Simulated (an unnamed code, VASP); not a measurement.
# SbAs in two plane-wave programs, part 2 of 2

Wanted: the spread between two codes on one cell, functional and k mesh.  The cell comes out of the VASP series on this material, whose earlier steps may have relaxed, scaled or displaced it; both programs get it as it stands.

VASP 6.6.1 and the unnamed code.

So far: The structure; VASP: relaxation of cell and atoms, HSE06.

## 3. The unnamed code: relaxation of cell and atoms, HSE06

Level of this step: the unnamed code beside VASP: Kohn-Sham DFT, plane waves, HSE06 (unnamed code).

The unnamed code runs on its default PAW (the set named soft_2) files.

The same cell, functional, mesh and smearing now go to the unnamed code, which takes its cutoff from its data sets.

input.yaml

```yaml
crystal:
  lattice:
    - [2.0383454503, 1.1768392944, 3.5648260425]
    - [-2.0383454503, 1.1768392944, 3.5648260425]
    - [0.0, -2.3536785888, 3.5648260425]
  atoms:
    - { symbol: Sb, position: [0.7718840144, 0.7718840144, 0.7718840144] }
    - { symbol: As, position: [0.2281179856, 0.2281179856, 0.2281179856] }
hamiltonian:
  xc: { exchange: pbe, correlation: pbe, exx: { coeff: 0.25, omega: 0.2 } }
  pseudopotentials: { kind: paw }
kpoints:
  mp_grid: { grid: [4, 4, 4] }
scf:
  occupations: { method: gaussian, width: 0.03 }
relax:
  f_tol: 0.01
  max_steps: 60
  cell: { stress_tol: 0.05 }
output:
  forces: true
  stress: true
```

Command:

```console
$ dft run input.yaml --threads 4 --pin off --max-ram 9216MiB --backend cpu --events-out ev --progress --plain --runs-dir out
```

Numbers of over 12 decimals in the logs are rounded to 6 here.

The log of the run:

```text
Engine: dft, aarch64-unknown-linux-gnu
Pseudopotentials: kind: paw
Pseudopotential: Sb, paw, valence charge 15, recommended cutoff 420 eV (normal), Sb.paw
Pseudopotential: As, paw, valence charge 15, recommended cutoff 420 eV (normal), As.paw
Functional definition: unnamed
  parameter a_1 = 0.25
  parameter omega_1 = 0.2/angstrom
  exchange = pbe_x + (-a_1)*pbe_x_sr(omega_1) + a_1*exact_x_sr(omega_1)
  correlation = pbe_c
Crystal: 2 atoms, lattice volume = 51.308 Å³
Basis set: ecut = 420 eV, 983 PW (Γ), exchange–correlation on 60×60×60 points (8 copies of the dense FFT grid, shifted against one another)
Bands: 19, of which v1, the nominal top of the filled ones, is band 15 counted from 1 (14 counted from 0)
Symmetry: 6 space group operations
Space group: R3m (ITA 160), of the structure as read, at distance tolerance 3.7e-5 Å
k-points: 13 of 64 (time reversal used)
Non-local potential: Sb, projectors of the file, l = 0: 2, l = 1: 2, l = 2: 2, l = 3: 2
Non-local potential: As, projectors of the file, l = 0: 2, l = 1: 2, l = 2: 3, l = 3: 1
PAW form: soft (Blöchl's): semilocal exchange-correlation on the pseudo side does not see the compensation charge
PAW frozen core: Sb, regenerated for the run's functional, and the local potential with it (the file was generated under x = pbe(κ = 0.804, μ = 0.219515), c = pbe(β = 0.066725))
PAW frozen core: As, regenerated for the run's functional, and the local potential with it (the file was generated under x = pbe(κ = 0.804, μ = 0.219515), c = pbe(β = 0.066725))
PAW one-centre angular grid: Sb, 590 points (default); XC on 64 Gauss nodes
PAW one-centre angular grid: As, 590 points (default); XC on 64 Gauss nodes
Initial density: superposition of atomic densities (neutral atoms: chi_scale 0, normalization atom), corrected by the library's trained network
Initial wavefunctions: pseudopotential atomic-orbital guess
Functional: x = pbe(κ = 0.804, μ = 0.219515), c = pbe(β = 0.066725), warm-up for x = pbe(κ = 0.804, μ = 0.219515) + 0.25 (exact − pbe) at short range (hse, ω = 0.2 Å⁻¹), c = pbe(β = 0.066725)
SCF iter   1: F=—  HF=-11340.716099 eV  |F-HF|=—  |Δ(HF+E_count)|=         —  Δρ=3.01e-3  dr2=7.98e-3  ethr=1.77e-3  ⟨swp⟩=7.2  Hψ=975  notcnv=0
preconditioner: auto → none  [insulator: Δε(μ)=0.337 eV  Ē_g=9.459 eV  σ=0.030 eV  W_gap=1.00  n_scr=14 (ndim 8)  ℏωp=16.4 eV  f_vac=0.003  D(μ)=0.00/eV (n_scr^D=0)]
SCF iter   2: F=—  HF=-11340.714728 eV  |F-HF|=—  |Δ(HF+E_count)|=   1.37e-3  Δρ=1.30e-3  dr2=1.08e-3  ethr=2.66e-5  ⟨swp⟩=3.4  Hψ=632  notcnv=0  defer=1
SCF iter   3: F=—  HF=-11340.714731 eV  |F-HF|=—  |Δ(HF+E_count)|=   3.44e-6  Δρ=4.61e-4  dr2=1.39e-4  ethr=3.60e-6  ⟨swp⟩=2.7  Hψ=469  notcnv=0
iter 4 solved again at ethr=8.58e-9 eV; its pass at ethr=4.63e-7 eV (dr2=2.57e-6 eV) is discarded
SCF iter   4: F=—  HF=-11340.714757 eV  |F-HF|=—  |Δ(HF+E_count)|=   2.58e-5  Δρ=9.67e-5  dr2=2.59e-6  ethr=8.58e-9  ⟨swp⟩=3.2  Hψ=1128  notcnv=0
SCF iter   5: F=—  HF=-11340.714756 eV  |F-HF|=—  |Δ(HF+E_count)|=   8.63e-7  Δρ=4.42e-5  dr2=5.38e-7  ethr=8.58e-9  ⟨swp⟩=4.0  Hψ=636  notcnv=0
SCF iter   6: F=—  HF=-11340.714757 eV  |F-HF|=—  |Δ(HF+E_count)|=   7.74e-7  Δρ=7.72e-6  dr2=2.88e-8  ethr=1.79e-9  ⟨swp⟩=3.0  Hψ=564  notcnv=0
SCF iter   7: F=—  HF=-11340.714757 eV  |F-HF|=—  |Δ(HF+E_count)|=   7.91e-9  Δρ=2.71e-6  dr2=2.14e-9  ethr=9.60e-11  ⟨swp⟩=4.0  Hψ=666  notcnv=0
SCF iter   8: F=—  HF=-11340.714757 eV  |F-HF|=—  |Δ(HF+E_count)|=  8.08e-10  Δρ=5.72e-7  dr2=1.12e-10  ethr=7.15e-12  ⟨swp⟩=4.0  Hψ=654  notcnv=0
SCF iter   9: F=-11340.714757 eV  HF=-11340.714757 eV  |F-HF|=0.00e0  |Δ(HF+E_count)|=  6.91e-11  Δρ=1.20e-7  dr2=6.11e-12  ethr=1.00e-12  ⟨swp⟩=3.0  Hψ=571  notcnv=0
SCF 1 converged in 9 iterations: F = -11340.714757 eV  dr2 = 6.11e-12
  greatest PAW one-centre occupation: 0.999 electrons in one spin orbital (limit 2), on the As atom at site 1 (counted from 0), in its partial waves of l = 2
Initial density: handed on by an earlier stage of this run
Initial wavefunctions: those handed on with the density
Functional: x = pbe(κ = 0.804, μ = 0.219515) + 0.25 (exact − pbe) at short range (hse, ω = 0.2 Å⁻¹), c = pbe(β = 0.066725)
Exchange kernel: α = 0.2500, screened, ω = 0.2000 Å⁻¹, Wigner–Seitz truncation, v(0) = 1109.5659 eV·Å³, q-mesh 4×4×4, nearest image of the exchange supercell L = 16.31 Å, pair-density grid 18×18×18, without the augmentation charges, whose exchange is taken in its separable form by FFT convolution over the k-point mesh (sized by the pseudopotential files, 24×24×24 at the most), smooth part of the exact exchange by density-matrix convolution
Frozen-core exchange: fock
iter 1 solved again at ethr=1.92e-5 eV; its pass at ethr=1.00e-1 eV (dr2=5.77e-3 eV) is discarded
SCF iter   1: F=—  HF=-11346.052738 eV  |F-HF|=—  |Δ(HF+E_count)|=         —  Δρ=5.50e-3  dr2=7.32e-3  ethr=1.92e-5  ⟨swp⟩=4.5  Hψ=1466  notcnv=0
preconditioner: auto → none  [insulator: Δε(μ)=0.280 eV  Ē_g=10.653 eV  σ=0.030 eV  W_gap=1.00  n_scr=14 (ndim 8)  ℏωp=16.4 eV  f_vac=0.001  D(μ)=0.00/eV (n_scr^D=0)]
SCF iter   2: F=—  HF=-11346.045247 eV  |F-HF|=—  |Δ(HF+E_count)|=   7.49e-3  Δρ=2.31e-3  dr2=1.93e-3  ethr=1.92e-5  ⟨swp⟩=3.4  Hψ=624  notcnv=0
[...]
Frozen-core exchange: fock
SCF iter   1: F=—  HF=-11346.051994 eV  |F-HF|=—  |Δ(HF+E_count)|=         —  Δρ=1.08e-6  dr2=4.80e-10  ethr=4.53e-10  ⟨swp⟩=6.8  Hψ=650  notcnv=0
SCF iter   2: F=—  HF=-11346.051994 eV  |F-HF|=—  |Δ(HF+E_count)|=  4.75e-10  Δρ=7.23e-7  dr2=1.57e-10  ethr=1.39e-12  ⟨swp⟩=4.0  Hψ=744  notcnv=0
SCF iter   3: F=—  HF=-11346.051994 eV  |F-HF|=—  |Δ(HF+E_count)|=  7.28e-12  Δρ=3.14e-7  dr2=2.54e-11  ethr=1.00e-12  ⟨swp⟩=2.5  Hψ=451  notcnv=0
SCF iter   4: F=-11346.051994 eV  HF=-11346.051994 eV  |F-HF|=3.64e-12  |Δ(HF+E_count)|=  3.64e-12  Δρ=5.66e-8  dr2=8.81e-13  ethr=1.00e-12  ⟨swp⟩=2.0  Hψ=442  notcnv=0
SCF 4 converged in 4 iterations: F = -11346.051994 eV  dr2 = 8.81e-13
  Residual-converged pass: ⟨swp⟩=4.5  Hψ=835  notcnv=0  max |occ|·‖R‖ = 9.8e-9 eV (tolerance 1.0e-8 eV)  dr2=9.10e-13  dr2_onsite=3.34e-13  max |Δocc| = 4.4e-20
hybrid outer 3: dexx = +4.452e-10 eV, tail = 9.29e-12 eV, Δε = 4.56e-5 eV (about 1.70e-6 eV left of the loop's levels), ΔF = 2.32e-4 eV/Å (tail 3.17e-5)
relax step   1: F+E_penalty+E_count = -11346.05199392 eV  Δ(F+E_penalty+E_count) = +0.000e0 eV  max|allowed force component| = 6.235e-2 eV/Å  Δτ_max = 0.0000 Å  P = +0.731 GPa  Ω = 51.308 Å³  (27 SCF iters, accepted)
[...]
relax step   2: F+E_penalty+E_count = -11346.05133878 eV  Δ(F+E_penalty+E_count) = +6.551e-4 eV  max|allowed force component| = 5.374e-2 eV/Å  Δτ_max = 0.0004 Å  P = -0.799 GPa  Ω = 52.464 Å³  energy of the carried Pulay correction = -2.959e-4 eV  (19 SCF iters, rejected (line search))
[...]
relax step   3: F+E_penalty+E_count = -11346.05306341 eV  Δ(F+E_penalty+E_count) = -1.069e-3 eV  max|allowed force component| = 1.157e-2 eV/Å  Δτ_max = 0.0015 Å  P = +0.049 GPa  Ω = 51.775 Å³  energy of the carried Pulay correction = -1.205e-4 eV  (18 SCF iters, accepted)
[...]
relax step   4: F+E_penalty+E_count = -11346.05303846 eV  Δ(F+E_penalty+E_count) = +2.495e-5 eV  max|allowed force component| = 1.369e-2 eV/Å  Δτ_max = 0.0026 Å  P = -0.019 GPa  Ω = 51.889 Å³  energy of the carried Pulay correction = -1.496e-4 eV  (17 SCF iters, accepted)
[...]
relax step   5: F+E_penalty+E_count = -11346.05307175 eV  Δ(F+E_penalty+E_count) = -3.329e-5 eV  max|allowed force component| = 7.215e-5 eV/Å  Δτ_max = 0.0011 Å  P = -0.001 GPa  Ω = 51.857 Å³  energy of the carried Pulay correction = -1.413e-4 eV  (15 SCF iters, accepted)
[...]
relax step   6: F+E_penalty+E_count = -11346.05319368 eV  Δ(F+E_penalty+E_count) = -1.219e-4 eV  max|allowed force component| = 5.517e-5 eV/Å  Δτ_max = 0.0000 Å  P = -0.002 GPa  Ω = 51.857 Å³  stress off target by 7.09e-3 GPa  SCF on the basis re-selected at this cell (its energy is not comparable with the rows above)  (8 SCF iters)
basis re-selected at this cell: Δ(F+E_penalty+E_count) = -1.219e-4 eV, ΔP = -0.001 GPa vs the last step (what re-selecting the basis moved, of the pressure what is left beyond the Pulay correction that the steps carried, after the strain that the cell walked since its last selection, with what the two solves' SCF thresholds leave and, on support functions, any second-order correction that the steps lacked; it is no m [...]
hybrid SCF converged: 2 outer / 8 inner (+0 warm-up), last move |dexx| = 7.65e-12 eV, tail = 7.69e-12 eV
Stability not checked: this state was not tested for a lower state beside it, because the functional holds exact exchange (a hybrid, or Hartree-Fock), whose exchange loop this test does not read (fock_operator; see scf.lower_state_search)
Free energy (F): -11346.053194 eV
Frozen-core exchange: fock
Harris-Foulkes:  -11346.053194 eV  (|F-HF|=1.82e-12)
Internal energy: -11346.053194 eV  (E = F + TS)
E sigma→0 (E₀):  -11346.053194 eV
Fermi energy:    9.915639 eV
--- Per-component energies (eV) ---
  E_band       = -479.935480
  E_kinetic    = 307.622017
  E_local      = -3307.556729  (includes V_loc(G=0)·N_el)
  E_nonlocal   = -309.812735
  E_hartree    = 1670.507906
  E_xc         = -174.888358
  E_vxc        = -141.024417  (∫ρ·V_xc dr)
  E_exx        = -101.932996  (= α·E_x^exact, valence–valence)
  E_paw        = -6355.006267  (= ΣΔE_a)
  E_vpaw       = -166.313423  (= ΣTr[D̂ρ^β])
  E_aug_tail   = 0.000007  (compensation charges beyond the density's cutoff)
  E_ewald      = -3074.251830
  E_core_change = -0.734209  (= ΣΔE_core)
  E_smearing   = -0.000000  (= −TS)
  E_closure    = -0.000000  (closes the sum)
  Σ components = -11346.053194   (vs F -11346.053194, Δ=1.82e-12)
--- Forces (eV/Å), atoms counted from 1 ---
  atom   1  Sb    -0.00000000     0.00000000    -0.00005462
  atom   2  As     0.00000000    -0.00000000     0.00005572
  max |Σ_I F_I| component: 1.10e-6 eV/Å
--- Stress (GPa, compression-positive) ---
       -0.006814       0.000000      -0.000000
        0.000000      -0.006814      -0.000000
       -0.000000       0.000000       0.007090
  P = ⅓ Tr σ = -0.0022 GPa (-0.022 kbar)
--- Band table (eV; the first three rows and the last of 13) ---
  k-point 0: bands = [... 11 lower, 4.4388, 7.7758, 7.7758, 7.8288, 12.4040, 13.5755]
  k-point 1: bands = [... 11 lower, 1.8299, 7.5161, 7.6341, 8.8094, 11.7341, 12.3446]
  k-point 2: bands = [... 11 lower, -0.9964, 7.3182, 7.6339, 9.7807, 10.0506, 11.1565]
  k-point 12: bands = [... 11 lower, -0.1131, 8.1153, 8.1153, 9.3929, 10.8676, 10.8676]
  guard bands above this table: 2 of the run's 19 bands. The solve was not asked for them (output.publish_guard_bands: true or output.eigenvalues: true publishes all)
--- Relaxed structure (5 steps of the walk, 4 accepted, 1 SCFs on fresh bases) ---
  F+E_penalty+E_count = -11346.05319368 eV   max|allowed force component| = 5.517e-5 eV/Å   (the final SCF, on the basis selected at the relaxed cell)
  cell:  # Å, volume = 51.8567 Å³
    - [2.044434, 1.180355, 3.581523]
    - [-2.044434, 1.180355, 3.581523]
    - [-1.0119774126789997e-18, -2.360709, 3.581523]
  atoms:
    - { symbol: Sb, position: [0.771874, 0.771874, 0.771874] }
    - { symbol: As, position: [0.228128, 0.228128, 0.228128] }
```

It took 39 s on 4 threads of Arm Neoverse V2, shared host; peak memory 0.86 GiB; 2.4 min of CPU time.

## 4. Comparison

Known differences besides the PAW data sets themselves: exact exchange at q = 0 is treated differently, which shows on coarse meshes; VASP keeps PBE cores, the unnamed code makes them for the functional; both relaxations stop at a tolerance, which leaves soft axes loose, and VASP keeps its plane-wave basis; the data sets hold 30 valence electrons in the unnamed code (default PAW (the set named soft_2) files) and 10 in VASP; the cutoff is 420 eV in the unnamed code and 450 eV in VASP; the unnamed code adds a Pulay correction to the stress that steers its cell, VASP none; VASP takes a coarser grid for exact exchange (PRECFOCK = Fast). Total energies have different zeros and are not compared.

Both answers:

```tsv
quantity	unnamed code	VASP	difference
volume (Å³)	51.86	51.31	+1.07 %
edge a after relaxation, in the typed setting (Å)	4.290	4.275	+0.35 %
```

The walks stopped with 0.00 GPa left in the unnamed code and 0.01 GPa in VASP; each walk ends within a tolerance, so the volume difference is uncertain by about these residues over the bulk modulus, most in soft cells.

## 5. What came out

| Item | Value |
| --- | --- |
| difference in volume (relaxation of cell and atoms, HSE06) | 1.1 % |

What this shows: The difference in volume is 1.1 % (relaxation of cell and atoms, HSE06), within the 1.2 % picked in this series as the mark of a large difference, as far as the stopping tolerances let one tell. How closely two codes agree says nothing of how well the functional describes the real material.

[Lines on the potential files, build, host, timing and source positions are cut from VASP's logs without a mark.]

[Logs are printed without paths, hosts, clocks, repeated set-up lines and the standing remarks that a program may print on its own settings, such as how far it seeks lower states.]

[Hosts, paths, dates, database ids (printed as entryN), source tags and the programs' standing remarks are cut or masked in the printed files.]
